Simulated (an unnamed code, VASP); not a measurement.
# Cross-check of CsBr between VASP and the unnamed code

One calculation is typed for both programs; each brings its own data sets. How far apart do they land? The structure shown is the end of the unnamed-code relaxation below.

Main program and level: unnamed code; plane waves, with VASP 6.6.1 beside it; HSE06.

## 1. The starting structure

It takes space group Pm-3m (No. 221, cubic). Conventional cell: a = 4.358 Å, b = 4.358 Å, c = 4.358 Å, α = 90.00°, β = 90.00°, γ = 90.00°. Cs has 8 Br at 3.77 Å nearest. Nearest to Br lie 8 Cs at 3.77 Å. Farther neighbours and most contacts between anions are not listed.

## 2. The unnamed code: relaxation, HSE06

The unnamed code runs on its PAW soft_1 files.

This run makes the geometry at which the two programs are then compared.

Contents of input.yaml:

```yaml
crystal:
  lattice:
    - [4.3889780724, 0.0, 0.0]
    - [0.0, 4.3889780724, 0.0]
    - [0.0, 0.0, 4.3889780724]
  atoms:
    - { symbol: Cs, position: [0.0, 0.0, 0.0] }
    - { symbol: Br, position: [0.5, 0.5, 0.5] }
kpoints:
  mp_grid: { grid: [4, 4, 4] }
hamiltonian:
  xc: hse06
  pseudopotentials: { kind: paw, paw: { folder: soft_1 } }
scf:
  occupations: { method: fixed }
output:
  forces: true
  stress: true
  eigenvalues: true
relax:
  adjacent_minimum: "off"
  f_tol: 0.001
  max_steps: 60
  cell: { stress_tol: 0.01 }
```

Launch:

```bash
$ dft run input.yaml --threads 4 --pin off --max-ram 8192MiB --backend cpu --events-out ev --progress --plain --runs-dir out
```

Numbers of over 12 decimals in the logs are rounded to 6 here.

The program printed:

```text
Engine: dft, x86_64-unknown-linux-gnu
Pseudopotentials: kind: paw
Pseudopotential: Cs, paw, valence charge 9, recommended cutoff 420 eV (normal), soft_1/Cs.paw
Pseudopotential: Br, paw, valence charge 7, recommended cutoff 420 eV (normal), soft_1/Br.paw
Functional definition: HSE06
  parameter a = 0.25
  parameter omega = 0.11/bohr
  exchange = pbe_x - a*pbe_x_sr(omega) + a*exact_x_sr(omega)
  correlation = pbe_c
davidson cushion auto → on  (no smearing: the cushion is to keep the highest requested band from converging to the state above it; pin scf.eigensolver.cushion to override)
Crystal: 2 atoms, lattice volume = 84.545 Å³
Basis set: ecut = 420 eV, 1647 PW (Γ), exchange–correlation on 60×60×60 points (8 copies of the dense FFT grid, shifted against one another)
Bands: 12, of which v1, the nominal top of the filled ones, is band 8 counted from 1 (7 counted from 0)
Symmetry: 48 space group operations
Space group: Pm-3m (ITA 221), of the structure as read, at distance tolerance 4.4e-5 Å
k-points: 10 of 64
Non-local potential: Cs, projectors of the file, l = 0: 3, l = 1: 2, l = 2: 2, l = 3: 2
Non-local potential: Br, projectors of the file, l = 0: 2, l = 1: 2, l = 2: 2
PAW form: soft (Blöchl's): semilocal exchange-correlation on the pseudo side does not see the compensation charge
PAW frozen core: Cs, regenerated for the run's functional, and the local potential with it (the file was generated under x = pbe(κ = 0.804, μ = 0.219515), c = pbe(β = 0.066725))
PAW frozen core: Br, regenerated for the run's functional, and the local potential with it (the file was generated under x = pbe(κ = 0.804, μ = 0.219515), c = pbe(β = 0.066725))
PAW one-centre angular grid: Cs, 194 points (default); XC on 96 Gauss nodes
PAW one-centre angular grid: Br, 110 points (default); XC on 64 Gauss nodes
Initial density: superposition of atomic densities (chi_scale 0.1, normalization cell, long waves kept (reshape's long-wave potential 0.00 eV rms))
Initial wavefunctions: pseudopotential atomic-orbital guess
Functional: x = pbe(κ = 0.804, μ = 0.219515), c = pbe(β = 0.066725), warm-up for x = pbe(κ = 0.804, μ = 0.219515) + 0.25 (exact − pbe) at short range (hse, ω = 0.207870 Å⁻¹), c = pbe(β = 0.066725); HSE06 as pw.x's `hse` composes it (authors' and Libxc's form: `xc: wpbeh`)
SCF iter   1: F=—  HF=-8458.061540 eV  |F-HF|=—  |Δ(HF+E_count)|=         —  Δρ=2.68e-2  dr2=1.20e0  ethr=1.00e-1  ⟨swp⟩=7.0  Hψ=453  notcnv=0
preconditioner: auto → none  [insulator: Δε(μ)=3.054 eV  Ē_g=11.230 eV  n_scr=18 (ndim 8)  ℏωp=15.1 eV  f_vac=0.001]
iter 2 solved again at ethr=3.80e-4 eV; its pass at ethr=7.47e-3 eV (dr2=6.08e-2 eV) is discarded
SCF iter   2: F=—  HF=-8457.637775 eV  |F-HF|=—  |Δ(HF+E_count)|=   4.24e-1  Δρ=7.51e-3  dr2=6.21e-2  ethr=3.80e-4  ⟨swp⟩=4.2  Hψ=722  notcnv=0  defer=6
SCF iter   3: F=—  HF=-8457.629224 eV  |F-HF|=—  |Δ(HF+E_count)|=   8.55e-3  Δρ=3.33e-3  dr2=7.71e-3  ethr=3.80e-4  ⟨swp⟩=3.2  Hψ=306  notcnv=0
SCF iter   4: F=-8457.633785 eV  HF=-8457.633580 eV  |F-HF|=2.05e-4  |Δ(HF+E_count)|=   4.36e-3  Δρ=6.10e-4  dr2=2.17e-4  ethr=4.82e-5  ⟨swp⟩=4.1  Hψ=392  notcnv=0
SCF 1 stopped early in 4 iterations: F = -8457.633785 eV  dr2 = 2.17e-4
  greatest PAW one-centre occupation: 0.926 electrons in one spin orbital (limit 2), on the Cs atom at site 0 (counted from 0), in its partial waves of l = 0
Initial density: handed on by an earlier stage of this run
Initial wavefunctions: those handed on with the density
Functional: x = pbe(κ = 0.804, μ = 0.219515) + 0.25 (exact − pbe) at short range (hse, ω = 0.207870 Å⁻¹), c = pbe(β = 0.066725); HSE06 as pw.x's `hse` composes it (authors' and Libxc's form: `xc: wpbeh`)
Exchange kernel: α = 0.2500, screened, ω = 0.2079 Å⁻¹, Wigner–Seitz truncation, v(0) = 1041.2235 eV·Å³, q-mesh 4×4×4, nearest image of the exchange supercell L = 17.56 Å, pair-density grid 18×18×18, without the augmentation charges, whose exchange is taken in its separable form by FFT convolution over the k-point mesh (sized by the pseudopotential files, 30×30×30 at the most), smooth part of the exact exchange by density-matrix convolution
Frozen-core exchange: fock
SCF iter   1: F=—  HF=-8464.602789 eV  |F-HF|=—  |Δ(HF+E_count)|=         —  Δρ=2.70e-3  dr2=5.99e-3  ethr=1.36e-5  ⟨swp⟩=6.8  Hψ=602  notcnv=0
preconditioner: auto → none  [insulator: Δε(μ)=5.423 eV  Ē_g=13.113 eV  n_scr=18 (ndim 8)  ℏωp=15.1 eV  f_vac=0.001]
SCF iter   2: F=—  HF=-8464.601545 eV  |F-HF|=—  |Δ(HF+E_count)|=   1.24e-3  Δρ=1.17e-3  dr2=9.40e-4  ethr=1.36e-5  ⟨swp⟩=3.0  Hψ=347  notcnv=0
SCF iter   3: F=—  HF=-8464.603441 eV  |F-HF|=—  |Δ(HF+E_count)|=   1.90e-3  Δρ=1.69e-4  dr2=4.83e-5  ethr=4.60e-6  ⟨swp⟩=3.1  Hψ=336  notcnv=0
[...]
Frozen-core exchange: fock
SCF iter   1: F=—  HF=-8464.605212 eV  |F-HF|=—  |Δ(HF+E_count)|=         —  Δρ=2.13e-5  dr2=3.00e-7  ethr=1.91e-7  ⟨swp⟩=3.0  Hψ=300  notcnv=0
preconditioner: auto → none  [insulator: Δε(μ)=5.497 eV  Ē_g=13.166 eV  n_scr=18 (ndim 8)  ℏωp=15.3 eV  f_vac=0.002]
SCF iter   2: F=—  HF=-8464.605212 eV  |F-HF|=—  |Δ(HF+E_count)|=   6.04e-8  Δρ=8.87e-6  dr2=2.09e-8  ethr=1.46e-9  ⟨swp⟩=3.8  Hψ=365  notcnv=0
[...]
SCF 9 stopped early in 5 iterations: F = -8464.605212 eV  dr2 = 5.28e-12
[...]
Frozen-core exchange: fock
iter 1 solved again at ethr=1.49e-10 eV; its pass at ethr=1.00e-1 eV (dr2=2.39e-8 eV) is discarded
SCF iter   1: F=—  HF=-8464.605045 eV  |F-HF|=—  |Δ(HF+E_count)|=         —  Δρ=1.80e-5  dr2=3.22e-8  ethr=1.49e-10  ⟨swp⟩=18.9  Hψ=1415  notcnv=7
preconditioner: auto → none  [insulator: Δε(μ)=5.934 eV  Ē_g=13.703 eV  n_scr=18 (ndim 8)  ℏωp=15.3 eV  f_vac=0.002]
SCF iter   2: F=—  HF=-8464.605045 eV  |F-HF|=—  |Δ(HF+E_count)|=   1.48e-7  Δρ=9.05e-6  dr2=1.02e-8  ethr=1.49e-10  ⟨swp⟩=3.5  Hψ=339  notcnv=0  defer=2
iter 3 solved again at ethr=1.00e-12 eV; its pass at ethr=4.56e-11 eV (dr2=6.21e-12 eV) is discarded
SCF iter   3: F=—  HF=-8464.605045 eV  |F-HF|=—  |Δ(HF+E_count)|=   5.30e-8  Δρ=1.96e-7  dr2=3.90e-11  ethr=1.00e-12  ⟨swp⟩=4.0  Hψ=678  notcnv=0
SCF iter   4: F=—  HF=-8464.605045 eV  |F-HF|=—  |Δ(HF+E_count)|=   2.25e-9  Δρ=6.72e-8  dr2=7.58e-12  ethr=1.00e-12  ⟨swp⟩=17.8  Hψ=883  notcnv=1
SCF iter   5: F=—  HF=-8464.605045 eV  |F-HF|=—  |Δ(HF+E_count)|=  3.64e-12  Δρ=4.63e-8  dr2=3.21e-12  ethr=1.00e-12  ⟨swp⟩=2.1  Hψ=281  notcnv=0
SCF iter   6: F=-8464.605045 eV  HF=-8464.605045 eV  |F-HF|=2.20e-9  |Δ(HF+E_count)|=    0.00e0  Δρ=9.78e-9  dr2=1.33e-13  ethr=1.00e-12  ⟨swp⟩=2.0  Hψ=280  notcnv=0
SCF 11 converged in 6 iterations: F = -8464.605045 eV  dr2 = 1.33e-13
hybrid outer 1: dexx = +4.260e-9 eV, tail = 4.24e-9 eV
Exchange kernel: α = 0.2500, screened, ω = 0.2079 Å⁻¹, Wigner–Seitz truncation, v(0) = 1040.8593 eV·Å³, q-mesh 4×4×4, nearest image of the exchange supercell L = 17.43 Å, pair-density grid 18×18×18, without the augmentation charges, whose exchange is taken in its separable form by FFT convolution over the k-point mesh (sized by the pseudopotential files, 30×30×30 at the most), smooth part of the exact exchange by density-matrix convolution
Frozen-core exchange: fock
SCF iter   1: F=—  HF=-8464.605045 eV  |F-HF|=—  |Δ(HF+E_count)|=         —  Δρ=3.81e-8  dr2=4.02e-13  ethr=1.74e-12  ⟨swp⟩=15.3  Hψ=789  notcnv=0
preconditioner: auto → none  [insulator: Δε(μ)=5.497 eV  Ē_g=13.168 eV  n_scr=18 (ndim 8)  ℏωp=15.3 eV  f_vac=0.002]
SCF iter   2: F=-8464.605045 eV  HF=-8464.605045 eV  |F-HF|=1.82e-12  |Δ(HF+E_count)|=  1.82e-12  Δρ=2.21e-8  dr2=1.36e-13  ethr=1.00e-12  ⟨swp⟩=2.0  Hψ=280  notcnv=0
SCF 12 converged in 2 iterations: F = -8464.605045 eV  dr2 = 1.36e-13
  Residual-converged pass: ⟨swp⟩=3.9  Hψ=347  notcnv=0  max |occ|·‖R‖ = 9.8e-9 eV (tolerance 1.0e-8 eV)  dr2=1.47e-13  dr2_onsite=1.38e-14  max |Δocc| = 0.0e0
hybrid outer 2: dexx = +4.690e-13 eV, tail = 3.16e-13 eV, Δε = 7.43e-7 eV (about 3.47e-7 eV left of the loop's levels)
relax step   4: F+E_penalty+E_count = -8464.60504521 eV  Δ(F+E_penalty+E_count) = +1.667e-4 eV  max|allowed force component| = 3.123e-31 eV/Å  Δτ_max = 0.0000 Å  P = +0.008 GPa  Ω = 82.761 Å³  stress off target by 7.69e-3 GPa  SCF on the basis re-selected at this cell (its energy is not comparable with the rows above)  (8 SCF iters)
basis re-selected at this cell: Δ(F+E_penalty+E_count) = +1.667e-4 eV, ΔP = -0.000 GPa vs the last step (what re-selecting the basis moved, of the pressure what is left beyond the Pulay correction that the steps carried, after the strain that the cell walked since its last selection, with what the two solves' SCF thresholds leave and, on support functions, any second-order correction that the steps lacked; it is no m [...]
hybrid SCF converged: 2 outer / 8 inner (+0 warm-up), last move |dexx| = 4.69e-13 eV, tail = 3.16e-13 eV
Stability not checked: this state was not tested for a lower state beside it, because the functional holds exact exchange (a hybrid, or Hartree-Fock), whose exchange loop this test does not read (fock_operator; see scf.lower_state_search)
Free energy (F): -8464.605045 eV
Frozen-core exchange: fock
Harris-Foulkes:  -8464.605045 eV  (|F-HF|=1.82e-12)
Internal energy: -8464.605045 eV  (E = F + TS)
E sigma→0 (E₀):  -8464.605045 eV
Fermi energy:    1.896985 eV
--- Per-component energies (eV) ---
  E_band       = -83.133943
  E_kinetic    = 276.141894
  E_local      = -406.323444  (includes V_loc(G=0)·N_el)
  E_nonlocal   = 73.970850
  E_hartree    = 126.829325
  E_xc         = -301.105939
  E_vxc        = -198.859625  (∫ρ·V_xc dr)
  E_exx        = -29.463861  (= α·E_x^exact, valence–valence)
  E_paw        = -7427.805333  (= ΣΔE_a)
  E_vpaw       = -22.794540  (= ΣTr[D̂ρ^β])
  E_aug_tail   = -0.000005  (compensation charges beyond the density's cutoff)
  E_ewald      = -776.327505
  E_core_change = -0.521026  (= ΣΔE_core)
  E_smearing   = -0.000000  (= −TS)
  E_closure    = 0.000000  (closes the sum)
  Σ components = -8464.605045   (vs F -8464.605045, Δ=0.00e0)
--- Forces (eV/Å), atoms counted from 1 ---
  atom   1  Cs     0.00000000     0.00000000     0.00000000
  atom   2  Br     0.00000000    -0.00000000     0.00000000
  max |Σ_I F_I| component: 9.53e-31 eV/Å
--- Stress (GPa, compression-positive) ---
        0.007690      -0.000000       0.000000
       -0.000000       0.007690       0.000000
        0.000000       0.000000       0.007690
  P = ⅓ Tr σ = 0.0077 GPa (0.077 kbar)
--- Band table (eV; the first three rows and the last of 10) ---
  k-point 0: bands = [... 4 lower, -4.8661, 1.8845, 1.8845, 1.8845, 7.3942, 7.9943, 7.9943, 12.2570]
  k-point 1: bands = [... 4 lower, -4.8175, 1.1764, 1.7993, 1.7993, 8.3833, 8.6575, 9.1993, 11.9799]
  k-point 2: bands = [... 4 lower, -4.7675, 0.6141, 1.7103, 1.7103, 9.0203, 10.2244, 10.6094, 11.2558]
  k-point 9: bands = [... 4 lower, -5.2342, 0.7723, 0.7723, 0.7723, 11.3321, 11.3321, 11.3321, 12.0406]
--- Relaxed structure (3 steps of the walk, 3 accepted, 1 SCFs on fresh bases) ---
  F+E_penalty+E_count = -8464.60504521 eV   max|allowed force component| = 3.123e-31 eV/Å   (the final SCF, on the basis selected at the relaxed cell)
  cell:  # Å, volume = 82.7611 Å³
    - [4.357882, 0, 0]
    - [0, 4.357882, 0.0]
    - [0, 0.0, 4.357882]
  atoms:
    - { symbol: Cs, position: [0, 0, 0] }
    - { symbol: Br, position: [0.5, 0.5, 0.5] }
```

Wall time 2.3 min (4 threads of Intel Xeon at 2.50GHz (Skylake/Cascade Lake), shared host); peak memory 1.2 GiB.

In the SCF lines HF is the Harris–Foulkes energy and dr2 the Hartree energy of the density residual, in eV; the loop may stop once dr2 is under the threshold and the program's other checks hold. Hψ counts applications of the Hamiltonian.

(Part 1 of 2 ends here.)

[Lines on the potential files, build, host, timing and source positions are cut from VASP's logs without a mark.]

[Logs are printed without paths, hosts, clocks, repeated set-up lines and the standing remarks that a program may print on its own settings, such as how far it seeks lower states.]

[Hosts, paths, dates, database ids (printed as entryN), source tags and the programs' standing remarks are cut or masked in the printed files.]

[VASP runs that did not converge can be left out without a line of their own.]
